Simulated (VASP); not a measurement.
# Ta2O5 (P1) in VASP: single point with r2SCAN

Aim: the single point of Ta2O5 with r2SCAN.

Everything below comes from runs of VASP 6.6.1. Logs are shortened: lines on timing, memory, paths and dates and some standing lists are left out, and cuts for length are marked.

## (1) The cell of the first run

The typed cell holds 7 atoms: a = 3.573 Å, b = 3.941 Å, c = 6.115 Å, α = 86.94°, β = 96.20°, γ = 94.24°.

## (2) Single point, r2SCAN (atoms moved at random and the cell strained at random)

Input file POSCAR:

```
Ta2O5
1.0
    3.5652501040     -0.1331129095     -0.1888422072
   -0.1400739942      3.9377648707      0.0975857300
   -0.3326012537      0.1633329450      6.1042142714
Ta O
2 5
Direct
    0.4991601374     -0.0192147894      0.4939213640
    0.0284923023     -0.0033294893      0.0161471020
    0.5319613146      0.4950326693      0.5129408764
    0.0290186225      0.0038888500      0.6938561412
   -0.0118799333      0.4836210005     -0.0082188375
    0.4451041092      0.0089329196     -0.0112287109
   -0.0218565529      0.0310688392      0.3025820648
```

Input file INCAR.step1:

```
SYSTEM = Ta2O5
ALGO = Normal
EDIFF = 1E-4
ENCUT = 520
GGA = PE
ISMEAR = 0
LASPH = .TRUE.
LCHARG = .FALSE.
LREAL = .FALSE.
LWAVE = .TRUE.
NBANDS = 35
NELM = 60
PREC = Accurate
SIGMA = 0.05
```

Input file INCAR.step2:

```
SYSTEM = Ta2O5
ALGO = Normal
EDIFF = 1E-6
ENCUT = 520
ISIF = 2
ISMEAR = 0
ISTART = 1
LASPH = .TRUE.
LCHARG = .FALSE.
LMIXTAU = .TRUE.
LREAL = .FALSE.
LWAVE = .FALSE.
METAGGA = R2SCAN
NBANDS = 35
NELM = 60
PREC = Accurate
SIGMA = 0.05
```

Input file KPOINTS:

```
k-points
0
G
  8 8 4
  0 0 0
```

Potentials or basis: VASP PAW PBE potentials, release 64 (Ta_pv, O).

Command:

```sh
> cat potpaw_PBE.64/Ta_pv/POTCAR potpaw_PBE.64/O/POTCAR > POTCAR
> cp INCAR.step1 INCAR
> mpirun -np 1 vasp_std > vasp.out
> cp INCAR.step2 INCAR
> mpirun -np 1 vasp_std > vasp.out
```

OUTCAR:

```text
SYSTEM = Ta2O5
   EDIFF = 1E-6
   ENCUT = 520
   ISIF = 2
   ISMEAR = 0
   ISTART = 1
   LASPH = .TRUE.
   LREAL = .FALSE.
   METAGGA = R2SCAN
   NELM = 60
   PREC = Accurate

 ion  position               nearest neighbor table
   1  0.499  0.981  0.494-   3 1.92   3 2.03   7 2.11   4 2.14   7 2.17   4 2.19   2 3.21   2 3.53

   2  0.028  0.997  0.016-   6 1.51   7 1.79   5 1.93   4 1.97   5 2.03   6 2.08   1 3.21   1 3.53

   3  0.532  0.495  0.513-   1 1.92   1 2.03
   4  0.029  0.004  0.694-   2 1.97   1 2.14   1 2.19
   5  0.988  0.484  0.992-   2 1.93   2 2.03
   6  0.445  0.009  0.989-   2 1.51   2 2.08
   7  0.978  0.031  0.303-   2 1.79   1 2.11   1 2.17

  LATTYP: Found a triclinic cell.
 ALAT       =     3.5727284713
 B/A-ratio  =     1.5428332366
 C/A-ratio  =     2.2698331959
 COS(alpha) =     0.0195741234
 COS(beta)  =     0.4860614976
 COS(gamma) =     0.7010692442

  Lattice vectors:

 A1 = (   3.5652501040,  -0.1331129095,  -0.1888422072)
 A2 = (   3.7053240982,  -4.0708777802,  -0.2864279372)
 A3 = (   3.7577773635,   3.6413190162,  -6.1954707486)

Analysis of symmetry for initial positions (statically):
=====================================================================
 Subroutine PRICEL returns:
 Original cell was already a primitive cell.

 Routine SETGRP: Setting up the symmetry group for a
 triclinic supercell.

 Subroutine GETGRP returns: Found  1 space group operations
 (whereof  1 operations were pure point group operations)
 out of a pool of  2 trial point group operations.

The static configuration has the point symmetry C_1 .

Analysis of symmetry for dynamics (positions and initial velocities):
=====================================================================
 Subroutine PRICEL returns:
 Original cell was already a primitive cell.

 Routine SETGRP: Setting up the symmetry group for a
 triclinic supercell.

 Subroutine GETGRP returns: Found  1 space group operations
 (whereof  1 operations were pure point group operations)
 out of a pool of  2 trial point group operations.

The dynamic configuration has the point symmetry C_1 .

 Subroutine INISYM returns: Found  1 space group operations
 (whereof  1 operations are pure point group operations),
 and found     1 'primitive' translations

----------------------------------------------------------------------------------------

[... 105 lines left out ...]
   NSW    =      0    number of steps for IOM
   IBRION =     -1    ionic relax: 0-MD 1-quasi-New 2-CG
   NFREE  =      0    steps in history (QN), initial steepest desc. (CG)
   ISIF   =      2    stress and relaxation
   ISYM   =      2    0-nonsym 1-usesym 2-fastsym
   POTIM  = 0.5000    time-step for ionic-motion
   TEBEG  =    0.0;   TEEND  =   0.0 temperature during run
   PSTRESS=    0.0 pullay stress
   NELECT =      52.0000    total number of electrons
   NUPDOWN=      -1.0000    fix difference up-down
   EMIN   =  10.00;   EMAX   =-10.00  energy-range for DOS
   EFERMI =   0.00;   METHOD = LEGACY
   ISMEAR =     0;   SIGMA  =   0.05  broadening in eV -4-tet -1-fermi 0-gaus
   EFERMI_NEDOS =   21; number of points for ismear=-14 and -15
   IALGO  =     38    algorithm
   IMIX   =      4    mixing-type and parameters
     AMIX     =   0.40;   BMIX     =  1.00
     AMIX_MAG =   1.60;   BMIX_MAG =  1.00
  volume/ion in A,a.u.               =      12.18        82.22
  Fermi-wavevector in a.u.,A,eV,Ry     =   1.388180  2.623280 26.219033  1.927045
  Thomas-Fermi vector in A             =   2.512331
   LORBIT       =      0    0 simple, 1 ext, 2 COOP (PROOUT), +10 PAW based schemes
   METAGGA = R2SCAN    functional components
   LHFCALC =     F    Hartree Fock is set to
   AEXX    =    0.0000 exact exchange contribution
   IVDW    =     0    specifies the selected vdW correction
   LEPSILON=     F    determine dielectric tensor
   LRPA    =     F    only Hartree local field effects (RPA)
 non-spin polarized calculation
 Gauss-broadening in eV      SIGMA  =   0.05
  energy-cutoff  :      520.00
  volume of cell :       85.29
 maximum number of plane-waves:      2319
   NGX = 13   NGY = 15   NGZ = 23

 number of electron      52.0000003 magnetization

 Free energy of the ion-electron system (eV)
  ---------------------------------------------------
  ext. energy  EPLUGINS =         0.00000000
  ---------------------------------------------------
  free energy    TOTEN  =      -141.42641082 eV

  energy without entropy =     -141.42641081  energy(sigma->0) =     -141.42641081

 E-fermi :   2.9281     XC(G=0): -11.4834

 val. band max:        2.7586552603   @ k =   0.5000   0.5000   0.5000
 cond. band min:       3.0929720265   @ k =   0.0000   0.0000   0.0000
 fundamental gap:      0.3343167662
 Fermi energy:         2.9281200615

 k-point     1 :       0.0000    0.0000    0.0000
  band No.  band energies     occupation
      1     -35.5577      2.00000
      2     -35.1983      2.00000
      3     -35.1255      2.00000
      4     -33.7255      2.00000
      5     -32.4165      2.00000
      6     -31.6778      2.00000
[... 901 lines left out ...]
     34      10.2163      0.00000
     35      10.9058      0.00000

 [... further k-points ...]

------------------------ aborting loop because EDIFF is reached ----------------------------------------

  FORCE on cell =-STRESS in cart. coord.  units (eV):
  Direction    XX          YY          ZZ          XY          YZ          ZX
  --------------------------------------------------------------------------------------
  -------------------------------------------------------------------------------------
  Total       35.6181004     -5.6878287     24.7407224      2.7504043     -0.6987096     -1.8638311
  in kB      669.1001632   -106.8481215    464.7642968     51.6674374    -13.1255364    -35.0128076
  external PRESSURE =     342.3387795 kB  Pullay stress =       0.0000000 kB

 VOLUME and BASIS-vectors are now :
 -----------------------------------------------------------------------------
  energy-cutoff  :      520.00
  volume of cell :       85.29
      direct lattice vectors                 reciprocal lattice vectors
     3.565250104 -0.133112909 -0.188842207     0.281644499  0.009644736  0.015087939
    -0.140073994  3.937764871  0.097585730     0.009165433  0.254433543 -0.006308583
    -0.332601254  0.163332945  6.104214271     0.008566533 -0.003769158  0.164388867

 POSITION                                       TOTAL-FORCE (eV/Angst)
 -----------------------------------------------------------------------------------
      1.47797      3.87633      3.01645         0.651442      0.024747      2.182114
     -0.04340      3.92350      0.19045       -22.326830     -1.202259     -1.740509
      1.65663      1.96229      3.07895        -0.593111      0.834303     -0.678373
     -0.12786      0.12478      4.23035        -1.477776     -0.326499     -5.006803
      3.12528      1.93484      5.91464        -0.615068      1.470758      0.430619
      1.25679      0.13743      5.95249        24.801912     -0.369575     -2.748909
      3.38233      0.04156      1.66534        -0.440570     -0.431474      7.561861
 -----------------------------------------------------------------------------------
    total drift:                                0.000401      0.000778     -0.001047

  FREE ENERGIE OF THE ION-ELECTRON SYSTEM (eV)
  ---------------------------------------------------
  free  energy   TOTEN  =      -141.4264108171 eV

  energy  without entropy=     -141.4264108113  energy(sigma->0) =     -141.42641081
```

OUTCAR.step1:

```text
SYSTEM = Ta2O5
   EDIFF = 1E-4
   ENCUT = 520
   GGA = PE
   ISMEAR = 0
[... 1159 lines left out ...]
     -0.12786      0.12478      4.23035        -1.341104     -0.305540     -4.825398
      3.12528      1.93484      5.91464        -0.611431      1.453773      0.371972
      1.25679      0.13743      5.95249        25.207403     -0.338079     -2.991247
      3.38233      0.04156      1.66534        -0.556464     -0.317870      7.483222
 -----------------------------------------------------------------------------------
    total drift:                               -0.000881      0.000038     -0.000366

  FREE ENERGIE OF THE ION-ELECTRON SYSTEM (eV)
  ---------------------------------------------------
  free  energy   TOTEN  =       -61.0924587175 eV

  energy  without entropy=      -61.0921114261  energy(sigma->0) =      -61.09228507
```

OSZICAR.step1:

```text
N       E                     dE             d eps       ncg     rms          rms(c)
DAV:   1     0.473980504863E+03    0.47398E+03   -0.29159E+04  9240   0.150E+03
DAV:   2    -0.446224035182E+02   -0.51860E+03   -0.50274E+03 11243   0.426E+02
DAV:   3    -0.770664040747E+02   -0.32444E+02   -0.32276E+02 10999   0.110E+02
DAV:   4    -0.774637461519E+02   -0.39734E+00   -0.39681E+00 11245   0.133E+01
DAV:   5    -0.774688193975E+02   -0.50732E-02   -0.50721E-02 11100   0.145E+00    0.578E+01
DAV:   6    -0.615938289874E+02    0.15875E+02   -0.64824E+01 10509   0.522E+01    0.230E+01
DAV:   7    -0.612876413458E+02    0.30619E+00   -0.53630E+00 10912   0.148E+01    0.150E+01
DAV:   8    -0.611643488535E+02    0.12329E+00   -0.99148E-01 10380   0.735E+00    0.261E+00
DAV:   9    -0.610985868795E+02    0.65762E-01   -0.23708E-01 10198   0.320E+00    0.774E-01
DAV:  10    -0.610934252758E+02    0.51616E-02   -0.61963E-02 10137   0.118E+00    0.430E-01
DAV:  11    -0.610922215443E+02    0.12037E-02   -0.75704E-03 11398   0.481E-01    0.217E-01
DAV:  12    -0.610925106031E+02   -0.28906E-03   -0.13699E-03  9946   0.240E-01    0.674E-02
DAV:  13    -0.610924587175E+02    0.51886E-04   -0.32124E-04  7543   0.113E-01
   1 F= -.61092459E+02 E0= -.61092285E+02  d E =-.347291E-03
```

Run time: 9.3 min. Hardware: 1 thread of Intel Xeon 6975P-C (Granite Rapids), shared host; peak memory 0.41 GiB.

What came out:

| Quantity | Value |
| --- | --- |
| Free energy | -141.4264 eV |
| Pressure | 34.2 GPa |
| Largest force | 24.957 eV/Å |
| Band gap on the k mesh | 0.33 eV (least direct gap 0.66 eV) |

Forces on the atoms (eV/Å):
```
Ta    0.651   0.025   2.182
Ta  -22.327  -1.202  -1.741
O    -0.593   0.834  -0.678
O    -1.478  -0.326  -5.007
O    -0.615   1.471   0.431
O    24.802  -0.370  -2.749
O    -0.441  -0.431   7.562
```

Stress tensor (GPa, compression positive):
```
 66.91   5.17  -3.50
  5.17 -10.68  -1.31
 -3.50  -1.31  46.48
```

Levels at points of the mesh, in eV from the valence-band top:
```csv
k point,band 23,band 24,band 25,band 26,band 27,band 28,band 29,band 30
"(0.00, 0.00, 0.00)",-2.00,-1.12,-0.80,-0.49,0.33,1.07,1.49,4.14
"(0.50, 0.00, 0.00)",-2.39,-1.31,-1.01,-0.85,0.48,0.64,2.40,3.69
"(0.00, 0.50, 0.00)",-2.38,-1.84,-1.28,-0.53,0.49,3.51,3.56,4.25
"(0.50, 0.50, 0.00)",-2.55,-2.02,-0.51,-0.01,0.65,3.09,3.79,4.04
"(0.00, 0.00, 0.50)",-2.15,-1.17,-1.03,-0.55,1.00,1.13,1.64,4.27
"(0.50, 0.00, 0.50)",-2.72,-1.20,-0.99,-0.70,0.48,0.97,1.88,3.43
"(0.00, 0.50, 0.50)",-2.17,-1.99,-1.28,-0.78,1.17,3.51,3.57,4.73
"(0.50, 0.50, 0.50)",-3.40,-2.66,-0.61,0.00,1.03,3.07,3.58,4.00
```

Caveat: the cell differs from its parent crystal (atoms moved at random and the cell strained at random); the stress differs along the axes, from -11 to 67 GPa; the PAW data sets were made with another functional, which shifts forces and pressure a little; spin-orbit coupling is left out, which moves the levels of the heavy elements. A k mesh can miss the band edges.
